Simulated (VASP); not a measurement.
# CrCuSe2 (R3m) in VASP: single point with PBEsol+U

Aim: the single point of CrCuSe2 with PBEsol+U.

Everything below comes from runs of VASP 6.6.1. Logs are shortened: lines on timing, memory, paths and dates and some standing lists are left out, and cuts for length are marked.

## Step 1: The cell of the first run

It takes space group R3m (No. 160, trigonal). Conventional cell: a = 3.676 Å, b = 3.676 Å, c = 19.370 Å, α = 90.00°, β = 90.00°, γ = 120.00°. Within 3.4 Å of Cr (site symmetry 3m) lie 6 Se at 2.54 Å and 1 Cu at 2.79 Å. Within 3.0 Å of Cu (site symmetry 3m) lie 4 Se at 2.27 to 2.54 Å and 1 Cr at 2.79 Å. Se (site symmetry 3m) has 1 Cu at 2.27 Å and 3 Cr at 2.54 Å within 3.0 Å. Within 3.3 Å of Se (site symmetry 3m) lie 3 Cu at 2.54 Å and 3 Cr at 2.54 Å.

## Step 2: Single point, PBEsol+U, collinear spin, ferromagnetic start

INCAR reads:

```
SYSTEM = CrCuSe2
PREC = Accurate
ENCUT = 520
EDIFF = 1E-6
ISMEAR = -1
SIGMA = 0.05
LREAL = .FALSE.
LASPH = .TRUE.
NELM = 150
ALGO = Normal
ISIF = 2
LWAVE = .FALSE.
LCHARG = .FALSE.
ISPIN = 2
MAGMOM = 2.0452 0.6818 0 0
LORBIT = 11
NUPDOWN = 2.727
LMAXMIX = 4
LDAU = .TRUE.
LDAUTYPE = 2
LDAUL = 2 2 -1
LDAUU = 3.5 6 0
LDAUJ = 0 0 0
LDAUPRINT = 1
GGA = PS
NBANDS = 30
```

KPOINTS reads:

```
Automatic mesh
0
G
  5 5 5
  0 0 0
```

POSCAR reads:

```
CrCuSe2
1.0
    1.8380000000      1.0611697948      6.4566666667
   -1.8380000000      1.0611697948      6.4566666667
    0.0000000000     -2.1223395895      6.4566666667
Cr Cu Se
1 1 2
Direct
    0.0000000000      0.0000000000      0.0000000000
    0.1440000000      0.1440000000      0.1440000000
    0.2610000000      0.2610000000      0.2610000000
    0.7390000000      0.7390000000      0.7390000000
```

Potentials or basis: VASP PAW PBE potentials, release 64 (Cr_pv, Cu, Se).

Command:

```
$ cat potpaw_PBE.64/Cr_pv/POTCAR potpaw_PBE.64/Cu/POTCAR potpaw_PBE.64/Se/POTCAR > POTCAR
$ mpirun -np 1 vasp_std > vasp.out
```

OUTCAR:

```text
SYSTEM = CrCuSe2
   PREC = Accurate
   ENCUT = 520
   EDIFF = 1E-6
   ISMEAR = -1
   LREAL = .FALSE.
   LASPH = .TRUE.
   NELM = 150
   ISIF = 2
   ISPIN = 2
   LORBIT = 11
   NUPDOWN = 2.727
   GGA = PS

 ion  position               nearest neighbor table
   1  0.000  0.000  0.000-   4 2.54   3 2.54   4 2.54   4 2.54   3 2.54   3 2.54   2 2.79
   2  0.144  0.144  0.144-   3 2.27   4 2.54   4 2.54   4 2.54   1 2.79
   3  0.261  0.261  0.261-   2 2.27   1 2.54   1 2.54   1 2.54
   4  0.739  0.739  0.739-   2 2.54   2 2.54   2 2.54   1 2.54   1 2.54   1 2.54

  LATTYP: Found a trigonal (rhomboedric) cell.
 ALAT       =     6.7965336590
 COS(alpha) =     0.8537330971

  Lattice vectors:

 A1 = (   1.8380000000,   1.0611697948,   6.4566666667)
 A2 = (  -1.8380000000,   1.0611697948,   6.4566666667)
 A3 = (   0.0000000000,  -2.1223395895,   6.4566666667)

Analysis of symmetry for initial positions (statically):
=====================================================================
 Subroutine PRICEL returns:
 Original cell was already a primitive cell.

 Routine SETGRP: Setting up the symmetry group for a
 trigonal (rhombohedral) supercell.

 Subroutine GETGRP returns: Found  6 space group operations
 (whereof  6 operations were pure point group operations)
 out of a pool of 12 trial point group operations.

The static configuration has the point symmetry C_3v.

Analysis of symmetry for dynamics (positions and initial velocities):
=====================================================================
 Subroutine PRICEL returns:
 Original cell was already a primitive cell.

 Routine SETGRP: Setting up the symmetry group for a
 trigonal (rhombohedral) supercell.

 Subroutine GETGRP returns: Found  6 space group operations
 (whereof  6 operations were pure point group operations)
 out of a pool of 12 trial point group operations.

The dynamic configuration has the point symmetry C_3v.

Analysis of structural, dynamic, and magnetic symmetry:
=====================================================================
 Subroutine PRICEL returns:
 Original cell was already a primitive cell.

 Routine SETGRP: Setting up the symmetry group for a
 trigonal (rhombohedral) supercell.

 Subroutine GETGRP returns: Found  6 space group operations
 (whereof  6 operations were pure point group operations)
 out of a pool of 12 trial point group operations.

The overall configuration has the point symmetry C_3v.
[... 202 lines left out ...]
  o =  0.9584  v =  0.0000  0.0000  0.0000  0.0000  0.0000 -0.6324  0.0000  0.0000  0.7746 -0.0000      0.0000  0.0000  0.0000  0.0000  0.0000  0.0000  0.0000  0.0000  0.0000  0.0000
  o =  0.9584  v =  0.0000  0.0000  0.0000  0.0000  0.0000  0.0000  0.7746  0.0000 -0.0000 -0.6324      0.0000  0.0000  0.0000  0.0000  0.0000  0.0000  0.0000  0.0000  0.0000  0.0000

 number of electron      34.9999999 magnetization       2.7269998

 Free energy of the ion-electron system (eV)
  ---------------------------------------------------
  ext. energy  EPLUGINS =         0.00000000
  ---------------------------------------------------
  free energy    TOTEN  =       -19.37693532 eV

  energy without entropy =      -19.36767848  energy(sigma->0) =      -19.37230690

 E-fermi :   6.4008     XC(G=0): -10.5369

 val. band max:        6.3124986749   @ k =  -0.4000   0.2000   0.2000
 cond. band min:       4.6507609643   @ k =   0.4000   0.4000   0.4000
 fundamental gap:     -1.6617377106
 Fermi energy:         4.6223395655

 spin component 1

 k-point     1 :       0.0000    0.0000    0.0000
  band No.  band energies     occupation
      1     -39.3795      1.00000
      2     -39.3795      1.00000
      3     -39.3768      1.00000
      4      -9.4391      1.00000
      5      -7.9656      1.00000
      6      -1.4782      1.00000
[... 597 lines left out ...]
     28      13.1918      0.00000
     29      13.6615      0.00000
 Fermi energy:         6.4008360296

 spin component 2

 k-point     1 :       0.0000    0.0000    0.0000
  band No.  band energies     occupation
      1     -36.3220      1.00000
      2     -36.2570      1.00000
      3     -36.2570      1.00000
      4      -9.5173      1.00000
      5      -8.1473      1.00000
      6      -1.1185      1.00000
[... 597 lines left out ...]
     28      14.0146      0.00000
     29      14.5238      0.00000
 [bands above 29 left out]

------------------------ aborting loop because EDIFF is reached ----------------------------------------

  FORCE on cell =-STRESS in cart. coord.  units (eV):
  Direction    XX          YY          ZZ          XY          YZ          ZX
  --------------------------------------------------------------------------------------
  -------------------------------------------------------------------------------------
  Total       -0.2907389     -0.2907389      0.1794918     -0.0000000      0.0000000      0.0000000
  in kB       -6.1648680     -6.1648680      3.8059678     -0.0000000      0.0000000      0.0000000
  external PRESSURE =      -2.8412560 kB  Pullay stress =       0.0000000 kB

 VOLUME and BASIS-vectors are now :
 -----------------------------------------------------------------------------
  energy-cutoff  :      520.00
  volume of cell :       75.56
      direct lattice vectors                 reciprocal lattice vectors
     1.838000000  1.061169795  6.456666667     0.272034820  0.157059377  0.051626226
    -1.838000000  1.061169795  6.456666667    -0.272034820  0.157059377  0.051626226
     0.000000000 -2.122339590  6.456666667     0.000000000 -0.314118754  0.051626226

 POSITION                                       TOTAL-FORCE (eV/Angst)
 -----------------------------------------------------------------------------------
      0.00000      0.00000      0.00000         0.000000     -0.000000     -0.729841
      0.00000      0.00000      2.78928         0.000000     -0.000000     -0.491551
      0.00000      0.00000      5.05557         0.000000      0.000000      0.434824
      0.00000      0.00000     14.31443         0.000000      0.000000      0.786568
 -----------------------------------------------------------------------------------
    total drift:                                0.000000     -0.000000     -0.000928

  FREE ENERGIE OF THE ION-ELECTRON SYSTEM (eV)
  ---------------------------------------------------
  free  energy   TOTEN  =       -19.3769353199 eV

  energy  without entropy=      -19.3676784843  energy(sigma->0) =      -19.37230690

 total charge

# of ion       s       p       d       tot
------------------------------------------
    1        0.270   6.255   4.074  10.599
    2        0.352   0.284   9.467  10.103
    3        1.441   2.402   0.044   3.887
    4        1.440   2.404   0.051   3.895
--------------------------------------------------
tot          3.503  11.344  13.637  28.484

 magnetization (x)

# of ion       s       p       d       tot
------------------------------------------
    1        0.035   0.032   3.064   3.132
    2       -0.010  -0.009  -0.039  -0.059
    3       -0.010  -0.200   0.005  -0.205
    4       -0.006  -0.140   0.003  -0.143
--------------------------------------------------
tot          0.009  -0.317   3.033   2.725
```

OSZICAR:

```text
N       E                     dE             d eps       ncg     rms          rms(c)
DAV:   1     0.298099124289E+03    0.29810E+03   -0.16303E+04  2416   0.131E+03
DAV:   2     0.617805067724E+01   -0.29192E+03   -0.27498E+03  2310   0.331E+02
DAV:   3    -0.188758192113E+02   -0.25054E+02   -0.24072E+02  2822   0.104E+02
DAV:   4    -0.196441106528E+02   -0.76829E+00   -0.76496E+00  2702   0.175E+01
DAV:   5    -0.196677802580E+02   -0.23670E-01   -0.23655E-01  3178   0.343E+00    0.139E+01
DAV:   6    -0.213801658737E+02   -0.17124E+01   -0.22673E+01  2778   0.469E+01    0.180E+01
DAV:   7    -0.192784790079E+02    0.21017E+01   -0.73725E+00  2848   0.455E+01    0.513E+00
DAV:   8    -0.193386416229E+02   -0.60163E-01   -0.75953E-01  3238   0.190E+01    0.243E+00
DAV:   9    -0.193718813413E+02   -0.33240E-01   -0.10839E-01  3476   0.413E+00    0.744E-01
DAV:  10    -0.193760032979E+02   -0.41220E-02   -0.21622E-02  3488   0.186E+00    0.222E-01
DAV:  11    -0.193766526576E+02   -0.64936E-03   -0.22109E-03  3474   0.842E-01    0.111E-01
DAV:  12    -0.193768637288E+02   -0.21107E-03   -0.32478E-04  3396   0.201E-01    0.748E-02
DAV:  13    -0.193769143713E+02   -0.50642E-04   -0.98520E-05  2890   0.116E-01    0.331E-02
DAV:  14    -0.193769325869E+02   -0.18216E-04   -0.37698E-05  3462   0.108E-01    0.164E-02
DAV:  15    -0.193769350402E+02   -0.24534E-05   -0.85077E-06  2946   0.400E-02    0.548E-03
DAV:  16    -0.193769353199E+02   -0.27966E-06   -0.10439E-06  1748   0.105E-02
   1 F= -.19376935E+02 E0= -.19372307E+02  d E =-.925684E-02  mag=     2.7270
```

Wall time 3.4 min (1 thread of AMD EPYC 9R45 (Zen 5), shared host); peak memory 0.5 GiB.

What came out:

```
Free energy                                           : -19.3769 eV
Pressure                                              : -0.3 GPa
Largest force                                         : 0.787 eV/Å
Net moment                                            : 2.73 μB per cell
Site moments                                          : Cr +3.13; Cu -0.06; Se -0.20, -0.14 μB
Valence electrons inside the program's atomic spheres : Cr 10.60; Cu 10.10; Se 3.89, 3.90
```

Forces in eV/Å, atoms in the order of the input:
```
Cr   0.000  0.000 -0.730
Cu   0.000  0.000 -0.492
Se   0.000  0.000  0.435
Se   0.000  0.000  0.787
```

Stress tensor (GPa, compression positive):
```
-0.62  0.00  0.00
 0.00 -0.62  0.00
 0.00  0.00  0.38
```

Eigenvalues of the final occupation matrices:
```tsv
site	spin	trace	eigenvalues
site 1 d	1	3.59	0.44 0.44 0.90 0.91 0.91
site 1 d	2	0.51	0.05 0.05 0.06 0.18 0.18
site 2 d	1	4.73	0.94 0.94 0.95 0.95 0.95
site 2 d	2	4.77	0.94 0.95 0.95 0.96 0.96
```

Caveat: the k points lie up to 0.40 Å⁻¹ apart; the PAW data sets were made with another functional, which shifts forces and pressure a little; the total moment is fixed, so each spin has its own Fermi level; only a ferromagnetic start was run, and an antiferromagnetic order may lie lower in energy. The state reached can hang on the start; a lower one may exist.
